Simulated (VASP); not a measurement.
# YP2Pd2 (I4/mmm) in VASP: a series of runs

YP2Pd2 is run at these levels: PBEsol; tasks: single point.

Program: VASP 6.6.1. These are calculated values, not measurements. Logs are shortened: lines on timing, memory, paths and dates and some standing lists are left out, and cuts for length are marked.

## 1. The cell of the first run

It takes space group I4/mmm (No. 139, tetragonal). Conventional cell: a = 4.085 Å, b = 4.085 Å, c = 9.857 Å, α = 90.00°, β = 90.00°, γ = 90.00°. Within 4.1 Å of Y (site symmetry 4/mmm) lie 10 P at 3.09 to 3.84 Å and 8 Pd at 3.20 Å and 4 Y at 4.09 Å. P (site symmetry 4mm) has 1 P at 2.18 Å and 4 Pd at 2.46 Å within 2.9 Å. Pd (site symmetry -4m2) has 4 P at 2.46 Å and 4 Pd at 2.89 Å and 4 Y at 3.20 Å within 3.3 Å.

## 2. Single point, PBEsol, collinear spin

Contents of INCAR:

```
ALGO = Normal ; EDIFF = 1E-6
ENCUT = 520 ; GGA = PS
ISIF = 2 ; ISMEAR = 0
ISPIN = 2 ; LASPH = True
LCHARG = False ; LMAXMIX = 4
LORBIT = 11 ; LREAL = False
LWAVE = False ; MAGMOM = 1 0 0 1 1
NBANDS = 32 ; NELM = 150
PREC = Accurate ; SIGMA = 0.1
```

Contents of KPOINTS:

```
k-points
0
Gamma
  6 6 6
```

Contents of POSCAR:

```
YP2Pd2
1.0
   -2.0427442400      2.0427442400      4.9285258100
    2.0427442400     -2.0427442400      4.9285258100
    2.0427442400      2.0427442400     -4.9285258100
Y P Pd
1 2 2
Direct
    0.0000000000      0.0000000000      0.0000000000
    0.3894394600      0.3894394600      0.0000000000
    0.6105605400      0.6105605400      0.0000000000
    0.7500000000      0.2500000000      0.5000000000
    0.2500000000      0.7500000000      0.5000000000
```

Potentials or basis: VASP PAW PBE potentials, release 64 (Y_sv, P, Pd).

The run is started by

```
$ cat potpaw_PBE.64/Y_sv/POTCAR potpaw_PBE.64/P/POTCAR potpaw_PBE.64/Pd/POTCAR > POTCAR
$ mpirun -np 1 vasp_std > vasp.out
```

OUTCAR:

```text
EDIFF = 1E-6
   ENCUT = 520
   GGA = PS
   ISIF = 2
   ISMEAR = 0
   ISPIN = 2
   LASPH = True
   LORBIT = 11
   LREAL = False
   NELM = 150
   PREC = Accurate

 ion  position               nearest neighbor table
   1  0.000  0.000  0.000-   2 3.09   3 3.09   3 3.09   3 3.09   3 3.09   2 3.09   2 3.09   2 3.09
                             5 3.20   4 3.20   5 3.20   4 3.20   4 3.20   4 3.20   5 3.20   5 3.20
   2  0.389  0.389  0.000-   3 2.18   4 2.46   5 2.46   5 2.46   4 2.46   1 3.09   1 3.09   1 3.09
                             1 3.09
   3  0.611  0.611  0.000-   2 2.18   4 2.46   5 2.46   4 2.46   5 2.46   1 3.09   1 3.09   1 3.09
                             1 3.09
   4  0.750  0.250  0.500-   2 2.46   3 2.46   2 2.46   3 2.46   5 2.89   5 2.89   5 2.89   5 2.89
                             1 3.20   1 3.20   1 3.20   1 3.20
   5  0.250  0.750  0.500-   2 2.46   3 2.46   2 2.46   3 2.46   4 2.89   4 2.89   4 2.89   4 2.89
                             1 3.20   1 3.20   1 3.20   1 3.20

  LATTYP: Found a body centered tetragonal cell.
 ALAT       =     4.0854884800
 C/A-ratio  =     2.4126984247

  Lattice vectors:

 A1 = (  -2.0427442400,   2.0427442400,   4.9285258100)
 A2 = (   2.0427442400,  -2.0427442400,   4.9285258100)
 A3 = (   2.0427442400,   2.0427442400,  -4.9285258100)

Analysis of symmetry for initial positions (statically):
=====================================================================
 Subroutine PRICEL returns:
 Original cell was already a primitive cell.

 Routine SETGRP: Setting up the symmetry group for a
 body centered tetragonal supercell.

 Subroutine GETGRP returns: Found 16 space group operations
 (whereof 16 operations were pure point group operations)
 out of a pool of 16 trial point group operations.

The static configuration has the point symmetry D_4h.

Analysis of symmetry for dynamics (positions and initial velocities):
=====================================================================
 Subroutine PRICEL returns:
 Original cell was already a primitive cell.

 Routine SETGRP: Setting up the symmetry group for a
 body centered tetragonal supercell.

 Subroutine GETGRP returns: Found 16 space group operations
 (whereof 16 operations were pure point group operations)
 out of a pool of 16 trial point group operations.

The dynamic configuration has the point symmetry D_4h.

Analysis of structural, dynamic, and magnetic symmetry:
=====================================================================
 Subroutine PRICEL returns:
 Original cell was already a primitive cell.

 Routine SETGRP: Setting up the symmetry group for a
 body centered tetragonal supercell.

 Subroutine GETGRP returns: Found 16 space group operations
[... 150 lines left out ...]

 Free energy of the ion-electron system (eV)
  ---------------------------------------------------
  ext. energy  EPLUGINS =         0.00000000
  ---------------------------------------------------
  free energy    TOTEN  =       -35.36811512 eV

  energy without entropy =      -35.35588156  energy(sigma->0) =      -35.36199834

 E-fermi :   9.0282     XC(G=0): -11.9147

 val. band max:        9.0276470378   @ k =  -0.1667  -0.1667   0.1667
 cond. band min:       9.0355294811   @ k =   0.5000   0.1667   0.0000
 fundamental gap:      0.0078824434
 Fermi energy:         9.0281688838

 spin component 1

 k-point     1 :       0.0000    0.0000    0.0000
  band No.  band energies     occupation
      1     -34.0383      1.00000
      2     -14.0591      1.00000
      3     -14.0557      1.00000
      4     -14.0557      1.00000
      5      -4.9104      1.00000
      6      -1.3445      1.00000
[... 829 lines left out ...]
     31      15.4360      0.00000
     32      15.4739      0.00000

 [... further k-points ...]

 spin component 2

 k-point     1 :       0.0000    0.0000    0.0000
  band No.  band energies     occupation
      1     -34.0383      1.00000
      2     -14.0590      1.00000
      3     -14.0556      1.00000
      4     -14.0556      1.00000
      5      -4.9105      1.00000
      6      -1.3445      1.00000
[... 829 lines left out ...]
     31      15.4360      0.00000
     32      15.4739      0.00000

 [... further k-points ...]

------------------------ aborting loop because EDIFF is reached ----------------------------------------

  FORCE on cell =-STRESS in cart. coord.  units (eV):
  Direction    XX          YY          ZZ          XY          YZ          ZX
  --------------------------------------------------------------------------------------
  -------------------------------------------------------------------------------------
  Total       -2.1433288     -2.1433288     -1.4517942      0.0000000     -0.0000000      0.0000000
  in kB      -41.7440302    -41.7440302    -28.2755209      0.0000000     -0.0000000      0.0000000
  external PRESSURE =     -37.2545271 kB  Pullay stress =       0.0000000 kB

 VOLUME and BASIS-vectors are now :
 -----------------------------------------------------------------------------
  energy-cutoff  :      520.00
  volume of cell :       82.26
      direct lattice vectors                 reciprocal lattice vectors
    -2.042744240  2.042744240  4.928525810     0.000000000  0.244768772  0.101450214
     2.042744240 -2.042744240  4.928525810     0.244768772  0.000000000  0.101450214
     2.042744240  2.042744240 -4.928525810     0.244768772  0.244768772  0.000000000

 POSITION                                       TOTAL-FORCE (eV/Angst)
 -----------------------------------------------------------------------------------
      0.00000      0.00000      0.00000        -0.000000     -0.000000     -0.000000
      0.00000      0.00000      3.83872         0.000000      0.000000     -0.411482
      0.00000      0.00000      6.01833        -0.000000     -0.000000      0.411482
      0.00000      2.04274      2.46426        -0.000000     -0.000000     -0.000000
      2.04274      0.00000      2.46426        -0.000000     -0.000000     -0.000000
 -----------------------------------------------------------------------------------
    total drift:                               -0.000000     -0.000000      0.000000

  FREE ENERGIE OF THE ION-ELECTRON SYSTEM (eV)
  ---------------------------------------------------
  free  energy   TOTEN  =       -35.3681151170 eV

  energy  without entropy=      -35.3558815598  energy(sigma->0) =      -35.36199834

 total charge

# of ion       s       p       d       f       tot
--------------------------------------------------
    1        2.144   6.287   0.986   0.046   9.462
    2        0.994   1.419   0.000   0.000   2.414
    3        0.994   1.419   0.000   0.000   2.414
    4        0.454   0.616   8.642   0.000   9.712
    5        0.454   0.616   8.642   0.000   9.712
--------------------------------------------------
tot          5.040  10.357  18.270   0.046  33.713

 magnetization (x)

# of ion       s       p       d       f       tot
--------------------------------------------------
    1       -0.000   0.000  -0.000  -0.000  -0.000
    2        0.000   0.000   0.000   0.000   0.000
    3        0.000   0.000   0.000   0.000   0.000
    4        0.000   0.000  -0.000   0.000   0.000
    5        0.000   0.000  -0.000   0.000   0.000
--------------------------------------------------
tot          0.000   0.000  -0.000  -0.000   0.000
```

Run time: 2.6 min. Hardware: 1 thread of Intel Xeon Platinum 8488C (Sapphire Rapids), shared host; peak memory 0.4 GiB.

What came out:

| Item | Value |
| --- | --- |
| Free energy | -35.3681 eV |
| Pressure | -3.7 GPa |
| Largest force | 0.411 eV/Å |
| Net moment | 0.00 μB per cell |
| Valence electrons inside the program's atomic spheres | Y 9.46; P 2.41; Pd 9.71 |

Forces on the atoms (eV/Å):
```
Y    0.000  0.000  0.000
P    0.000  0.000 -0.411
P    0.000  0.000  0.411
Pd   0.000  0.000  0.000
Pd   0.000  0.000  0.000
```

Caveat: the cell stands under tension; the PAW data sets were made with another functional, which shifts forces and pressure a little.

## 3. Single point, PBEsol

This run uses another cell than the first one, of 16.03 Å³/atom.

Contents of INCAR:

```
ALGO = Fast ; EDIFF = 1E-7
ENCUT = 520 ; GGA = PS
ISIF = 2 ; ISMEAR = 0
LASPH = True ; LCHARG = True
LELF = True ; LREAL = False
LVHAR = True ; LWAVE = False
NBANDS = 28 ; NELM = 100
PREC = Accurate ; SIGMA = 0.1
```

Contents of KPOINTS:

```
k-points
0
Gamma
  12 12 12
```

Contents of POSCAR:

```
YP2Pd2
1.0
   -2.0211677373      2.0211677373      4.9052358821
    2.0211677373     -2.0211677373      4.9052358821
    2.0211677373      2.0211677373     -4.9052358821
Y P Pd
1 2 2
Direct
    0.0000000000      0.0000000000      0.0000000000
    0.3883879611      0.3883879611      0.0000000000
    0.6116120389      0.6116120389      0.0000000000
    0.7500000000      0.2500000000      0.5000000000
    0.2500000000      0.7500000000      0.5000000000
```

Potentials or basis: VASP PAW PBE potentials, release 64 (Y_sv, P, Pd).

The run is started by

```
$ cat potpaw_PBE.64/Y_sv/POTCAR potpaw_PBE.64/P/POTCAR potpaw_PBE.64/Pd/POTCAR > POTCAR
$ mpirun -np 1 vasp_std > vasp.out
```

Run time: 15 min. Hardware: 1 thread of Intel Xeon Platinum 8488C (Sapphire Rapids), shared host; peak memory 0.56 GiB.

The run converged. Its results:

```
Free energy            : -35.4156 eV
Pressure               : 0.1 GPa
Largest force          : 0.019 eV/Å
Band gap on the k mesh : zero (an odd number of electrons rules out a gap without spin polarisation)
```

Forces in eV/Å, atoms in the order of the input:
```
Y    0.000  0.000  0.000
P    0.000  0.000  0.019
P    0.000  0.000 -0.019
Pd   0.000  0.000  0.000
Pd   0.000  0.000  0.000
```

Levels at points of the mesh, in eV from the Fermi level:
```
           k point  band 17  band 18  band 19  band 20  band 21  band 22  band 23  band 24  band 25  band 26
(0.00, 0.00, 0.00)    -2.19    -2.19    -1.35    -1.27    -0.53    -0.53     1.59     1.90     2.52     4.59
(0.50, 0.00, 0.00)    -3.65    -2.75    -1.85    -0.08     0.55     1.30     2.01     2.14     3.01     3.05
(0.50, 0.50, 0.00)    -3.09    -3.04    -2.59    -1.24    -0.76     1.12     2.95     3.12     3.60     3.69
(0.50, 0.50, 0.50)    -2.18    -2.09    -1.35     0.31     1.20     1.58     1.78     2.15     2.15     3.18
```

Caveat: the PAW data sets were made with another functional, which shifts forces and pressure a little.
